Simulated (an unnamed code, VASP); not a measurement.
# TaC (Tantalcarbide) in two plane-wave programs, part 2 of 2

Aim: how closely do two programs agree when they are given the same cell, functional and k mesh?

VASP 6.6.1 and the unnamed code.

So far: Set-up; VASP: zone-centre phonons, PBEsol; the unnamed code: zone-centre phonons, PBEsol.

### 4. Differences

Known differences besides the PAW data sets themselves: the data sets hold 17 valence electrons in the unnamed code (default PAW (the set named soft_2) files) and 15 in VASP; the cutoff is 420 eV in the unnamed code and 520 eV in VASP; the unnamed code makes its cores anew for this functional, VASP keeps those of its PBE data sets. Total energies have different zeros and are not compared.

Both answers:

```tsv
quantity	unnamed code	VASP	difference
mode 4 to 6 (cm⁻¹)	560.3	561.3	-0.18 %
```

### 5. The unnamed code: zone-centre phonons, PBEsol with D3(BJ)

Second derivatives magnify differences that forces hide, and they need a tight electronic threshold. The cell compared in this pair holds 21.51 Å³, against 21.94 Å³ for the pair before.

input.yaml

```yaml
crystal:
  lattice:
    - [0.0, 2.2073604239, 2.2073604239]
    - [2.2073604239, 0.0, 2.2073604239]
    - [2.2073604239, 2.2073604239, 0.0]
  atoms:
    - { symbol: Ta, position: [0.0, 0.0, 0.0] }
    - { symbol: C, position: [0.5, 0.5, 0.5] }
hamiltonian:
  xc: pbesol
  pseudopotentials: { kind: paw }
  dispersion: d3bj
kpoints:
  mp_grid: { grid: [18, 18, 18] }
scf:
  occupations: { method: methfessel_paxton, width: 0.15 }
phonons:
  method: dfpt
  qpoints: [[0, 0, 0]]
```

Command:

```bash
dft run input.yaml --threads 4 --pin off --max-ram 9216MiB --backend cpu --events-out ev --progress --plain --runs-dir out
```

Numbers of over 12 decimals in the logs are rounded to 6 here.

The log of the run:

```text
[...]
Crystal: 2 atoms, lattice volume = 21.510 Å³
Basis set: ecut = 420 eV, 411 PW (Γ), exchange–correlation on 48×48×48 points (8 copies of the dense FFT grid, shifted against one another)
Bands: 13, of which v1, the nominal top of the filled ones, is band 9 counted from 1 (8 counted from 0)
Symmetry: 48 space group operations
k-points: 480 of 5832 (irreducible under 8 space group operations, time reversal used)
[...]
pairwise dispersion correction: d3bj (s6 = 1.0, s8 = 2.9491, a1 = 0.4466, a2_bohr = 6.1742), with the weights of each atom's references fixed at the reference crystal's, and the forces and stress that the weights' published response gives there kept as a pressure on the atom's counted neighbours (hamiltonian.dispersion)
  ASR residual per site (eV/Å²): 1.17e-4 5.15e-6
  Γ frequencies (cm⁻¹): 0.00 0.00 0.00 581.83 581.83 581.83
[...]
--- Phonons (arbitrary-q DFPT): 1 explicit q-point ---
[...]
[key lines of the parts left out:]
SCF converged after 7 iterations
Free energy (F): -10055.475932 eV
Fermi energy:    20.436820 eV
```

The job ended after 19 s (4 threads of Arm Neoverse N1, shared host; peak memory 0.67 GiB).

### 6. VASP: zone-centre phonons, PBEsol with D3(BJ)

The same cell, functional, mesh and smearing now go to VASP, with its own data sets and cutoff.

INCAR

```
SYSTEM = TaC
PREC = Accurate
ENCUT = 520
EDIFF = 1E-08
NELM = 100
ISMEAR = 1
SIGMA = 0.15
LREAL = .FALSE.
ALGO = Normal
GGA = PS
IVDW = 12
NBANDS = 13
LASPH = .TRUE.
LORBIT = 11
LWAVE = .FALSE.
LCHARG = .FALSE.
KPAR = 8
IBRION = 6
NFREE = 2
POTIM = 0.015
NSW = 1
ISIF = 2
```

POSCAR

```
TaC
1.0
    0.0000000000      2.2073604239      2.2073604239
    2.2073604239      0.0000000000      2.2073604239
    2.2073604239      2.2073604239      0.0000000000
Ta C
1 1
Direct
    0.0000000000      0.0000000000      0.0000000000
    0.5000000000      0.5000000000      0.5000000000
```

KPOINTS

```
Automatic mesh
0
Gamma
18 18 18
0 0 0
```

PAW data sets: Ta_pv and C (PBE family, release 64).

Command:

```bash
mpirun -np 8 vasp_std
```

The log of the run:

```text
[banner, memory and clock lines left out]
running    8 mpi-ranks, on    1 nodes
[...]
[... a notice as in an earlier step ...]

 [... a notice as in an earlier step ...]

 LDA part: xc-table for (Slater+PW92), standard interpolation
 POSCAR, INCAR and KPOINTS ok, starting setup
[...]
entering main loop
       N       E                     dE             d eps       ncg     rms          rms(c)
DAV:   1     0.803761777485E+02    0.80376E+02   -0.79450E+03  5070   0.113E+03
DAV:   2    -0.239032628610E+02   -0.10428E+03   -0.99405E+02  6140   0.300E+02
DAV:   4    -0.267605750380E+02   -0.19575E-01   -0.19566E-01  5665   0.397E+00
DAV:   5    -0.267607017329E+02   -0.12669E-03   -0.12669E-03  6154   0.291E-01    0.262E+01
[...]
DAV:  13    -0.235089101211E+02    0.49206E-06   -0.42214E-07  6085   0.612E-03    0.371E-03
DAV:  14    -0.235089100952E+02    0.25932E-07   -0.10441E-07  6040   0.242E-03    0.450E-04
DAV:  15    -0.235089100979E+02   -0.27833E-08   -0.36337E-09  2855   0.525E-04
   1 F= -.24451737E+02 E0= -.24450963E+02  d E =-.232162E-02
[... from here on, the cycles between the ionic steps are left out ...]
   2 F= -.24450154E+02 E0= -.24449380E+02  d E =-.232436E-02
   3 F= -.24450154E+02 E0= -.24449380E+02  d E =-.232436E-02
   4 F= -.24450155E+02 E0= -.24449380E+02  d E =-.232435E-02
   5 F= -.24450155E+02 E0= -.24449380E+02  d E =-.232434E-02
 Finite differences progress:
  Degree of freedom:   2/  2
  Displacement:        2/  2
  Total:               4/  4
```

Hardware: 8 MPI ranks of AMD EPYC 9R45 (Zen 5), shared host.

From OUTCAR (step 6):

```text
 Edisp (eV)   -0.94283

 Edisp (eV)   -0.94283

  Total       0.01307    -0.00175    -0.00175     0.00000    -0.00000     0.00000
  in kB       0.97358    -0.13005    -0.13005     0.00000    -0.00000     0.00000
  external pressure =        0.24 kB  Pullay stress =        0.00 kB

 POSITION                                       TOTAL-FORCE (eV/Angst)
 -----------------------------------------------------------------------------------
      0.00000      0.00000      0.00000        -0.210624      0.000000      0.000000
      2.19236      2.20736      2.20736         0.210624      0.000000      0.000000
 -----------------------------------------------------------------------------------
    total drift:                               -0.000002     -0.000000     -0.000000

  FREE ENERGIE OF THE ION-ELECTRON SYSTEM (eV)
  ---------------------------------------------------
  free  energy   TOTEN  =       -24.4501545042 eV

  energy  without entropy=      -24.4478301671  energy(sigma->0) =      -24.44937973

[... 1 part as in an earlier step ...]

[... 2 further parts left out ...]
[key lines of the parts left out:]
E-fermi :   8.4978
```

The last energy, forces, stress and levels in OUTCAR belong to the last displaced cell, not to the cell of POSCAR. Dispersion corrections of this kind ignore metallic screening and tend to overbind metals.

### 7. Side by side

What differs besides the data sets and the points named for the pairs above, as far as they apply: the unnamed code takes the dispersion share of the force constants at frozen C6 weights, VASP differentiates the full forces; VASP uses finite displacements, the unnamed code perturbation theory. Total energies have different zeros and are not compared.

Both answers:

```tsv
quantity	unnamed code	VASP	difference
mode 4 to 6 (cm⁻¹)	581.8	582.3	-0.07 %
```

### 8. Outcome

```yaml
difference_in_mode_4_to_6_zone_centre_phonons_pbesol: -0.18 %
difference_in_mode_4_to_6_zone_centre_phonons_pbesol_with_d3_bj: -0.075 %
```

What this shows: The difference in mode 4 to 6 is -0.18 % (zone-centre phonons, PBEsol), within the 3 % picked in this series as the mark of a large difference. 1 further run on this material is not shown. How closely two codes agree says nothing of how well the functional describes the real material.

[Lines on the potential files, build, host, timing and source positions are cut from VASP's logs without a mark.]

[Logs are printed without paths, hosts, clocks, repeated set-up lines and the standing remarks that a program may print on its own settings, such as how far it seeks lower states.]

[Hosts, paths, dates, database ids (printed as entryN), source tags and the programs' standing remarks are cut or masked in the printed files.]
